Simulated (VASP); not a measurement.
# TiTc (Pm-3m) in VASP: further runs, part 3 of 4

VASP 6.6.1.

## (4) Electric field gradients, PBEsol

This run uses another cell than the first one, of 15.04 Å³/atom.

INCAR

```
PREC     = Accurate       # precision mode
ENCUT    = 520            # plane-wave cutoff, eV
EDIFF    = 1E-8           # SCF threshold, eV
ISMEAR   = -1             # smearing method
SIGMA    = 0.08           # smearing width, eV
LREAL    = F              # projectors in reciprocal space
LASPH    = T              # aspherical terms in the spheres
NELM     = 80             # most SCF steps
ALGO     = Normal         # electronic algorithm
ISIF     = 2              # what is computed and relaxed
LWAVE    = F              # write WAVECAR
LCHARG   = F              # write CHGCAR
GGA      = PS             # functional
LEFG     = T            
NBANDS   = 20             # bands
```

KPOINTS

```
regular mesh
0
Gamma
  12 12 12
```

POSCAR

```
TiTc
1.0
    3.1100000000      0.0000000000      0.0000000000
    0.0000000000      3.1100000000      0.0000000000
    0.0000000000      0.0000000000      3.1100000000
Ti Tc
1 1
Direct
    0.5000000000      0.5000000000      0.5000000000
    0.0000000000      0.0000000000      0.0000000000
```

Potentials or basis: VASP PAW PBE potentials, release 64 (Ti_sv, Tc_pv).

On the command line:

```
> cat potpaw_PBE.64/Ti_sv/POTCAR potpaw_PBE.64/Tc_pv/POTCAR > POTCAR
> mpirun -np 1 vasp_std > vasp.out
```

OUTCAR:

```text
PREC = Accurate
   ENCUT = 520
   EDIFF = 1E-8
   ISMEAR = -1
   LREAL = F
   LASPH = T
   NELM = 80
   ISIF = 2
   GGA = PS

 ion  position               nearest neighbor table
   1  0.500  0.500  0.500-   2 2.69   2 2.69   2 2.69   2 2.69   2 2.69   2 2.69   2 2.69   2 2.69

   2  0.000  0.000  0.000-   1 2.69   1 2.69   1 2.69   1 2.69   1 2.69   1 2.69   1 2.69   1 2.69

  LATTYP: Found a simple cubic cell.
 ALAT       =     3.1100000000

  Lattice vectors:

 A1 = (   3.1100000000,   0.0000000000,   0.0000000000)
 A2 = (   0.0000000000,   3.1100000000,   0.0000000000)
 A3 = (   0.0000000000,   0.0000000000,   3.1100000000)

Analysis of symmetry for initial positions (statically):
=====================================================================
 Subroutine PRICEL returns:
 Original cell was already a primitive cell.

 Routine SETGRP: Setting up the symmetry group for a
 simple cubic supercell.

 Subroutine GETGRP returns: Found 48 space group operations
 (whereof 48 operations were pure point group operations)
 out of a pool of 48 trial point group operations.

The static configuration has the point symmetry O_h .

Analysis of symmetry for dynamics (positions and initial velocities):
=====================================================================
 Subroutine PRICEL returns:
 Original cell was already a primitive cell.

 Routine SETGRP: Setting up the symmetry group for a
 simple cubic supercell.

 Subroutine GETGRP returns: Found 48 space group operations
 (whereof 48 operations were pure point group operations)
 out of a pool of 48 trial point group operations.

The dynamic configuration has the point symmetry O_h .

 Subroutine INISYM returns: Found 48 space group operations
 (whereof 48 operations are pure point group operations),
 and found     1 'primitive' translations

----------------------------------------------------------------------------------------

                                     Primitive cell

  volume of cell :      30.0802

  direct lattice vectors                    reciprocal lattice vectors
     3.110000000  0.000000000  0.000000000     0.321543408  0.000000000  0.000000000
     0.000000000  3.110000000  0.000000000     0.000000000  0.321543408  0.000000000
     0.000000000  0.000000000  3.110000000     0.000000000  0.000000000  0.321543408

  length of vectors
     3.110000000  3.110000000  3.110000000     0.321543408  0.321543408  0.321543408

  position of ions in fractional coordinates (direct lattice)
     0.500000000  0.500000000  0.500000000
     0.000000000  0.000000000  0.000000000

  ion indices of the primitive-cell ions
   primitive index   ion index
                 1           1
                 2           2

----------------------------------------------------------------------------------------

 KPOINTS: regular mesh

Automatic generation of k-mesh.
 Grid dimensions read from file:
 generate k-points for:   12   12   12
[... 69 lines left out ...]
   NFREE  =      0    steps in history (QN), initial steepest desc. (CG)
   ISIF   =      2    stress and relaxation
   ISYM   =      2    0-nonsym 1-usesym 2-fastsym
   POTIM  = 0.5000    time-step for ionic-motion
   TEBEG  =    0.0;   TEEND  =   0.0 temperature during run
   PSTRESS=    0.0 pullay stress
   NELECT =      25.0000    total number of electrons
   NUPDOWN=      -1.0000    fix difference up-down
   EMIN   =  10.00;   EMAX   =-10.00  energy-range for DOS
   EFERMI =   0.00;   METHOD = LEGACY
   ISMEAR =    -1;   SIGMA  =   0.08  broadening in eV -4-tet -1-fermi 0-gaus
   EFERMI_NEDOS =   21; number of points for ismear=-14 and -15
   IALGO  =     38    algorithm
   IMIX   =      4    mixing-type and parameters
     AMIX     =   0.40;   BMIX     =  1.00
     AMIX_MAG =   1.60;   BMIX_MAG =  1.00
  volume/ion in A,a.u.               =      15.04       101.50
  Fermi-wavevector in a.u.,A,eV,Ry     =   1.539198  2.908662 32.233970  2.369130
  Thomas-Fermi vector in A             =   2.645460
   LORBIT       =      0    0 simple, 1 ext, 2 COOP (PROOUT), +10 PAW based schemes
   GGA     = PS    functional components
   LHFCALC =     F    Hartree Fock is set to
   AEXX    =    0.0000 exact exchange contribution
   IVDW    =     0    specifies the selected vdW correction
   LEPSILON=     F    determine dielectric tensor
   LRPA    =     F    only Hartree local field effects (RPA)
 non-spin polarized calculation
  energy-cutoff  :      520.00
  volume of cell :       30.08
 maximum number of plane-waves:       840
 NGX is ok and might be reduce to    24
   NGX = 11   NGY = 11   NGZ = 11

 number of electron      24.9999995 magnetization

 Free energy of the ion-electron system (eV)
  ---------------------------------------------------
  ext. energy  EPLUGINS =         0.00000000
  ---------------------------------------------------
  free energy    TOTEN  =       -20.56537872 eV

  energy without entropy =      -20.53143361  energy(sigma->0) =      -20.54840617

 E-fermi :  10.3530     XC(G=0): -13.0016

 val. band max:       10.3321103089   @ k =   0.2500   0.2500   0.0000
 cond. band min:      10.3592306468   @ k =   0.5000   0.0833   0.0833
 fundamental gap:      0.0271203378
 Fermi energy:        10.3529717275

 k-point     1 :       0.0000    0.0000    0.0000
  band No.  band energies     occupation
      1     -45.7210      2.00000
      2     -27.6887      2.00000
      3     -27.6887      2.00000
      4     -27.6887      2.00000
      5     -21.9551      2.00000
      6     -21.9551      2.00000
[... 541 lines left out ...]
     19      15.2759      0.00000
     20      21.3156      0.00000

 [... further k-points ...]

------------------------ aborting loop because EDIFF is reached ----------------------------------------

  FORCE on cell =-STRESS in cart. coord.  units (eV):
  Direction    XX          YY          ZZ          XY          YZ          ZX
  --------------------------------------------------------------------------------------
  -------------------------------------------------------------------------------------
  Total       -1.5718028     -1.5718028     -1.5718028     -0.0000000      0.0000000     -0.0000000
  in kB      -83.7196639    -83.7196639    -83.7196639     -0.0000000      0.0000000     -0.0000000
  external PRESSURE =     -83.7196639 kB  Pullay stress =       0.0000000 kB

 VOLUME and BASIS-vectors are now :
 -----------------------------------------------------------------------------
  energy-cutoff  :      520.00
  volume of cell :       30.08
      direct lattice vectors                 reciprocal lattice vectors
     3.110000000  0.000000000  0.000000000     0.321543408  0.000000000  0.000000000
     0.000000000  3.110000000  0.000000000     0.000000000  0.321543408  0.000000000
     0.000000000  0.000000000  3.110000000     0.000000000  0.000000000  0.321543408

 POSITION                                       TOTAL-FORCE (eV/Angst)
 -----------------------------------------------------------------------------------
      1.55500      1.55500      1.55500         0.000000      0.000000      0.000000
      0.00000      0.00000      0.00000         0.000000      0.000000      0.000000
 -----------------------------------------------------------------------------------
    total drift:                                0.000000      0.000000     -0.000000

  FREE ENERGIE OF THE ION-ELECTRON SYSTEM (eV)
  ---------------------------------------------------
  free  energy   TOTEN  =       -20.5653787203 eV

  energy  without entropy=      -20.5314336117  energy(sigma->0) =      -20.54840617

 Electric field gradients (V/A^2)
---------------------------------------------------------------------
 ion       V_xx      V_yy      V_zz      V_xy      V_xz      V_yz
---------------------------------------------------------------------
   1       0.000     0.000    -0.000     0.000     0.000     0.000
   2      -0.000    -0.000    -0.000    -0.000     0.000    -0.000
---------------------------------------------------------------------

 Electric field gradients after diagonalization (V/A^2)
 (convention: |V_zz| > |V_xx| > |V_yy|)
----------------------------------------------------------------------
 ion       V_xx      V_yy      V_zz     asymmetry (V_yy - V_xx)/ V_zz
----------------------------------------------------------------------
   1       0.000     0.000    -0.000       0.161
   2      -0.000    -0.000    -0.000      -0.170
----------------------------------------------------------------------

           NMR quadrupolar parameters

 Cq : quadrupolar parameter    Cq=e*Q*V_zz/h
 eta: asymmetry parameters     (V_yy - V_xx)/ V_zz
 Q  : nuclear electric quadrupole moment in mb (millibarn)
----------------------------------------------------------------------
 ion       Cq(MHz)       eta       Q (mb)
----------------------------------------------------------------------
   1      -0.000       0.161       1.000
   2      -0.000      -0.170       1.000
----------------------------------------------------------------------
```

Wall time 22 s (1 thread of Intel Xeon Platinum 8559C (Emerald Rapids), shared host); peak memory 0.17 GiB.

Results:

* Free energy: -20.5654 eV
* Pressure: -8.4 GPa
* Band gap on the k mesh: zero (an odd number of electrons rules out a gap without spin polarisation)
* Largest electric field gradient by atom: under 0.05 V/Å² on every atom

Levels at points of the mesh, in eV from the Fermi level:
| k point | band 10 | band 11 | band 12 | band 13 | band 14 | band 15 | band 16 | band 17 |
| --- | --- | --- | --- | --- | --- | --- | --- | --- |
| (0.00, 0.00, 0.00) | -3.94 | -0.23 | -0.23 | -0.23 | 2.54 | 2.54 | 4.24 | 4.24 |
| (0.50, 0.00, 0.00) | -2.22 | -0.42 | -0.42 | -0.17 | 0.97 | 1.41 | 1.41 | 2.59 |
| (0.50, 0.50, 0.00) | -1.95 | -1.95 | 1.94 | 1.94 | 2.12 | 2.18 | 2.80 | 3.53 |
| (0.50, 0.50, 0.50) | -2.39 | -0.56 | -0.56 | -0.56 | 2.21 | 2.21 | 3.60 | 3.60 |

Caveat: the cell stands under tension; the PAW data sets were made with another functional, which shifts forces and pressure a little.

[end of part 3 of 4]

The gap in the log of VASP goes by the Fermi energy; the results here count the filled bands.